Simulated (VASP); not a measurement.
# VS2 in VASP: work function with PBE

Aim: the work function of VS2 with PBE.

All numbers are computed with VASP 6.6.1; they aren't measurements. Logs are shortened: lines on timing, memory, paths and dates and some standing lists are left out, and cuts for length are marked.

## 1. The cell of the first run

The cell holds a slab with vacuum, 6 atoms: a = 3.269 Å, b = 3.269 Å, c = 23.987 Å, α = 90.00°, β = 90.00°, γ = 120.00°.

## 2. Work function, PBE, collinear spin, ferromagnetic start (the (0 0 1) slab of VS2, cut from the database cell, not relaxed)

The input, INCAR:

```
SYSTEM = VS2
PREC = Accurate ; ENCUT = 520
EDIFF = 1E-6 ; ISMEAR = 0
SIGMA = 0.05 ; LREAL = .False.
LASPH = .True. ; NELM = 100
ALGO = Fast ; ISIF = 2
LWAVE = .False. ; LCHARG = .True.
ISPIN = 2 ; MAGMOM = 0 0 0 0 2 2
LORBIT = 11 ; LMAXMIX = 4
LDIPOL = .True. ; IDIPOL = 3
DIPOL = 0.5 0.5 0.500 ; GGA = PE
LELF = .True. ; LVHAR = .True.
LVACPOTAV = .True.
```

The input, KPOINTS:

```
regular mesh
0
Gamma
  9 9 1
  0 0 0
```

The input, POSCAR:

```
VS2
1.0
    3.2685498831      0.0000000000      0.0000000000
   -1.6342749416      2.8306472324      0.0000000000
    0.0000000000      0.0000000000     23.9874843585
S V
4 2
Direct
    0.0000000000      0.0000000000      0.3126630491
    0.3333333333      0.6666666667      0.4313141839
    0.6666666667      0.3333333333      0.5686858161
    0.0000000000      0.0000000000      0.6873369509
    0.6666666667      0.3333333333      0.3719886165
    0.3333333334      0.6666666667      0.6280113835
```

Potentials or basis: VASP PAW PBE potentials, release 64 (S, V_sv).

Run with:

```sh
> cat potpaw_PBE.64/S/POTCAR potpaw_PBE.64/V_sv/POTCAR > POTCAR
> mpirun -np 1 vasp_std > vasp.out
```

OUTCAR:

```text
SYSTEM = VS2
   PREC = Accurate
   ENCUT = 520
   EDIFF = 1E-6
   ISMEAR = 0
   LREAL = .False.
   LASPH = .True.
   NELM = 100
   ISIF = 2
   ISPIN = 2
   LORBIT = 11
   GGA = PE

 ion  position               nearest neighbor table
   1  0.000  0.000  0.313-   5 2.36   5 2.36   5 2.36
   2  0.333  0.667  0.431-   5 2.36   5 2.36   5 2.36
   3  0.667  0.333  0.569-   6 2.36   6 2.36   6 2.36
   4  0.000  0.000  0.687-   6 2.36   6 2.36   6 2.36
   5  0.667  0.333  0.372-   2 2.36   1 2.36   2 2.36   1 2.36   1 2.36   2 2.36
   6  0.333  0.667  0.628-   4 2.36   3 2.36   3 2.36   4 2.36   3 2.36   4 2.36

  LATTYP: Found a hexagonal cell.
 ALAT       =     3.2685498831
 C/A-ratio  =     7.3388766323

  Lattice vectors:

 A1 = (   3.2685498831,   0.0000000000,   0.0000000000)
 A2 = (  -1.6342749416,   2.8306472324,   0.0000000000)
 A3 = (   0.0000000000,   0.0000000000,  23.9874843585)

Analysis of symmetry for initial positions (statically):
=====================================================================
 Subroutine PRICEL returns:
 Original cell was already a primitive cell.

 Routine SETGRP: Setting up the symmetry group for a
 hexagonal supercell.

 Subroutine GETGRP returns: Found 12 space group operations
 (whereof 12 operations were pure point group operations)
 out of a pool of 24 trial point group operations.

The static configuration has the point symmetry D_3d.

Analysis of symmetry for dynamics (positions and initial velocities):
=====================================================================
 Subroutine PRICEL returns:
 Original cell was already a primitive cell.

 Routine SETGRP: Setting up the symmetry group for a
 hexagonal supercell.

 Subroutine GETGRP returns: Found 12 space group operations
 (whereof 12 operations were pure point group operations)
 out of a pool of 24 trial point group operations.

The dynamic configuration has the point symmetry D_3d.

Analysis of structural, dynamic, and magnetic symmetry:
=====================================================================
 Subroutine PRICEL returns:
 Original cell was already a primitive cell.

 Routine SETGRP: Setting up the symmetry group for a
 hexagonal supercell.

 Subroutine GETGRP returns: Found 12 space group operations
 (whereof 12 operations were pure point group operations)
 out of a pool of 24 trial point group operations.

The overall configuration has the point symmetry D_3d.

 Subroutine INISYM returns: Found 12 space group operations
 (whereof 12 operations are pure point group operations),
 and found     1 'primitive' translations

----------------------------------------------------------------------------------------

                                     Primitive cell

  volume of cell :     221.9349

  direct lattice vectors                    reciprocal lattice vectors
     3.268549883  0.000000000  0.000000000     0.305946073  0.176638047  0.000000000
    -1.634274942  2.830647232  0.000000000     0.000000000  0.353276095  0.000000000
     0.000000000  0.000000000 23.987484359     0.000000000  0.000000000  0.041688407

  length of vectors
     3.268549883  3.268549883 23.987484359     0.353276095  0.353276095  0.041688407

  position of ions in fractional coordinates (direct lattice)
     0.000000000  0.000000000  0.312663049
     0.333333333  0.666666667  0.431314184
     0.666666667  0.333333333  0.568685816
     0.000000000  0.000000000  0.687336951
     0.666666667  0.333333333  0.371988616
     0.333333333  0.666666667  0.628011384

  ion indices of the primitive-cell ions
   primitive index   ion index
                 1           1
                 2           2
                 3           3
                 4           4
                 5           5
                 6           6

----------------------------------------------------------------------------------------

 KPOINTS: regular mesh

Automatic generation of k-mesh.
 Grid dimensions read from file:
 generate k-points for:    9    9    1

[... 31 lines left out ...]
  0.333333  0.333333  0.000000      2.000000
   k-points           NKPTS =     12   k-points in BZ     NKDIM =     12   number of bands    NBANDS=     32
   number of dos      NEDOS =    301   number of ions     NIONS =      6
   total plane-waves  NPLWV = 103680
   dimension x,y,z NGX =    24 NGY =   24 NGZ =  180
   dimension x,y,z NGXF=    48 NGYF=   48 NGZF=  360
   ions per type =               4   2
   NGX,Y,Z   is equivalent  to a cutoff of  12.21, 12.21, 12.47 a.u.
   NGXF,Y,Z  is equivalent  to a cutoff of  24.41, 24.41, 24.95 a.u.
 SYSTEM =  VS2
   PREC   = accura    normal or accurate (medium, high low for compatibility)
   ISTART =      0    job   : 0-new  1-cont  2-samecut
   ICHARG =      2    charge: 1-file 2-atom 10-const
   ISPIN  =      2    spin polarized calculation?
   LNONCOLLINEAR =      F non collinear calculations
   LSORBIT =      F    spin-orbit coupling
   LASPH  =      T    aspherical Exc in radial PAW
   ENCUT  =  520.0 eV  38.22 Ry    6.18 a.u.   6.08  6.08 44.60*2*pi/ulx,y,z
   NELM   =    100;   NELMIN=  2; NELMDL= -5     # of ELM steps
   EDIFF  = 0.1E-05   stopping-criterion for ELM
   LREAL  =      F    real-space projection
   EDIFFG = 0.1E-04   stopping-criterion for IOM
   NSW    =      0    number of steps for IOM
   IBRION =     -1    ionic relax: 0-MD 1-quasi-New 2-CG
   NFREE  =      0    steps in history (QN), initial steepest desc. (CG)
   ISIF   =      2    stress and relaxation
   ISYM   =      2    0-nonsym 1-usesym 2-fastsym
   POTIM  = 0.5000    time-step for ionic-motion
   TEBEG  =    0.0;   TEEND  =   0.0 temperature during run
   PSTRESS=    0.0 pullay stress
   NELECT =      50.0000    total number of electrons
   NUPDOWN=      -1.0000    fix difference up-down
   EMIN   =  10.00;   EMAX   =-10.00  energy-range for DOS
   EFERMI =   0.00;   METHOD = LEGACY
   ISMEAR =     0;   SIGMA  =   0.05  broadening in eV -4-tet -1-fermi 0-gaus
   EFERMI_NEDOS =   21; number of points for ismear=-14 and -15
   IALGO  =     68    algorithm
   IMIX   =      4    mixing-type and parameters
     AMIX     =   0.40;   BMIX     =  1.00
     AMIX_MAG =   1.60;   BMIX_MAG =  1.00
  volume/ion in A,a.u.               =      36.99       249.62
  Fermi-wavevector in a.u.,A,eV,Ry     =   0.996146  1.882443 13.501153  0.992307
  Thomas-Fermi vector in A             =   2.128214
   LORBIT       =     11    0 simple, 1 ext, 2 COOP (PROOUT), +10 PAW based schemes
   GGA     = PE    functional components
   LHFCALC =     F    Hartree Fock is set to
   AEXX    =    0.0000 exact exchange contribution
   IVDW    =     0    specifies the selected vdW correction
   LEPSILON=     F    determine dielectric tensor
   LRPA    =     F    only Hartree local field effects (RPA)
 spin polarized calculation
 RMM-DIIS sequential band-by-band and
 Gauss-broadening in eV      SIGMA  =   0.05
  energy-cutoff  :      520.00
  volume of cell :      221.93
 maximum number of plane-waves:      6048
   NGX = 13   NGY = 13   NGZ = 89

 number of electron      49.9999981 magnetization       1.4809919

 dipolmoment           0.000000      0.000000     -0.000000 electrons x Angstroem

 Free energy of the ion-electron system (eV)
  ---------------------------------------------------
  ext. energy  EPLUGINS =         0.00000000
  ---------------------------------------------------
  free energy    TOTEN  =       -39.59252873 eV

  energy without entropy =      -39.58803011  energy(sigma->0) =      -39.59027942

 E-fermi :   0.0739     XC(G=0):  -5.4992

 val. band max:       -0.0216408871   @ k =   0.2222   0.2222   0.0000
 cond. band min:       0.0814792710   @ k =   0.3333   0.2222   0.0000
 fundamental gap:      0.1031201581
 Fermi energy:         0.0739016297

 spin component 1

 k-point     1 :       0.0000    0.0000    0.0000
  band No.  band energies     occupation
      1     -65.2495      1.00000
      2     -65.2495      1.00000
      3     -39.0721      1.00000
      4     -39.0721      1.00000
      5     -39.0721      1.00000
      6     -39.0721      1.00000
[... 409 lines left out ...]
     31       2.3701      0.00000
     32       2.5125      0.00000
 Fermi energy:         0.0739016297

 spin component 2

 k-point     1 :       0.0000    0.0000    0.0000
  band No.  band energies     occupation
      1     -64.4847      1.00000
      2     -64.4847      1.00000
      3     -38.3451      1.00000
      4     -38.3451      1.00000
      5     -38.3451      1.00000
      6     -38.3451      1.00000
[... 409 lines left out ...]
     31       2.6592      0.00000
     32       2.8156      0.00000

------------------------ aborting loop because EDIFF is reached ----------------------------------------

  FORCE on cell =-STRESS in cart. coord.  units (eV):
  Direction    XX          YY          ZZ          XY          YZ          ZX
  --------------------------------------------------------------------------------------
  -------------------------------------------------------------------------------------
  Total       -1.7554722     -1.7554722      1.2943822      0.0000000      0.0000000      0.0000000
  in kB      -12.6729866    -12.6729866      9.3443165      0.0000000      0.0000000      0.0000000
  external PRESSURE =      -5.3338856 kB  Pullay stress =       0.0000000 kB

 VOLUME and BASIS-vectors are now :
 -----------------------------------------------------------------------------
  energy-cutoff  :      520.00
  volume of cell :      221.93
      direct lattice vectors                 reciprocal lattice vectors
     3.268549883  0.000000000  0.000000000     0.305946073  0.176638047  0.000000000
    -1.634274942  2.830647232  0.000000000     0.000000000  0.353276095  0.000000000
     0.000000000  0.000000000 23.987484359     0.000000000  0.000000000  0.041688407

 POSITION                                       TOTAL-FORCE (eV/Angst)
 -----------------------------------------------------------------------------------
      0.00000      0.00000      7.50000         0.000000      0.000000     -0.215520
     -0.00000      1.88710     10.34614         0.000000      0.000000      0.136813
      1.63427      0.94355     13.64134         0.000000     -0.000000     -0.136813
      0.00000      0.00000     16.48748        -0.000000     -0.000000      0.215520
      1.63427      0.94355      8.92307        -0.000000      0.000000      0.023966
      0.00000      1.88710     15.06441         0.000000     -0.000000     -0.023966
 -----------------------------------------------------------------------------------
    total drift:                               -0.000001      0.000000      0.000000

  FREE ENERGIE OF THE ION-ELECTRON SYSTEM (eV)
  ---------------------------------------------------
  free  energy   TOTEN  =       -39.5925287338 eV

  energy  without entropy=      -39.5880301052  energy(sigma->0) =      -39.59027942

 vacuum level on the upper side and lower side of the slab         5.576         5.576

 total charge

# of ion       s       p       d       tot
------------------------------------------
    1        1.364   2.337   0.000   3.701
    2        1.364   2.336   0.000   3.700
    3        1.364   2.336   0.000   3.700
    4        1.364   2.337   0.000   3.701
    5        2.255   6.244   2.992  11.491
    6        2.255   6.244   2.992  11.491
--------------------------------------------------
tot          9.965  21.835   5.984  37.784

 magnetization (x)

# of ion       s       p       d       tot
------------------------------------------
    1       -0.001  -0.043   0.000  -0.044
    2       -0.001  -0.044   0.000  -0.045
    3       -0.001  -0.044   0.000  -0.045
    4       -0.001  -0.043   0.000  -0.044
    5        0.012   0.007   0.739   0.757
    6        0.012   0.007   0.739   0.757
--------------------------------------------------
tot          0.020  -0.160   1.477   1.338
```

Run time: 2.9 min. Hardware: 1 thread of AMD EPYC 9R45 (Zen 5), shared host; peak memory 0.42 GiB.

Results:

```yaml
Free_energy: -39.5925 eV
Largest_force: 0.216 eV/Å
Band_gap_on_the_k_mesh: none (metal or under the smearing width)
Net_moment: 1.48 μB per cell
Site_moments: S -0.04; V +0.76 μB
Valence_electrons_inside_the_program's_atomic_spheres: S 3.70; V 11.49
Work_function_of_the_upper_face: 5.50 eV
Work_function_of_the_lower_face: 5.50 eV
```

Forces in eV/Å, atoms in the order of the input:
```
S    0.000  0.000 -0.216
S    0.000  0.000  0.137
S    0.000  0.000 -0.137
S    0.000  0.000  0.216
V    0.000  0.000  0.024
V    0.000  0.000 -0.024
```

Levels at points of the mesh, in eV from the Fermi level:
Spin up:
| k point | band 22 | band 23 | band 24 | band 25 | band 26 | band 27 | band 28 | band 29 | band 30 | band 31 |
| --- | --- | --- | --- | --- | --- | --- | --- | --- | --- | --- |
| (0.00, 0.00, 0.00) | -0.67 | -0.66 | -0.66 | -0.15 | 0.10 | 0.10 | 0.14 | 0.14 | 0.15 | 3.09 |
Spin down:
```
           k point  band 22  band 23  band 24  band 25  band 26  band 27
(0.00, 0.00, 0.00)     0.03     0.06     0.06     0.13     0.13     0.13
```
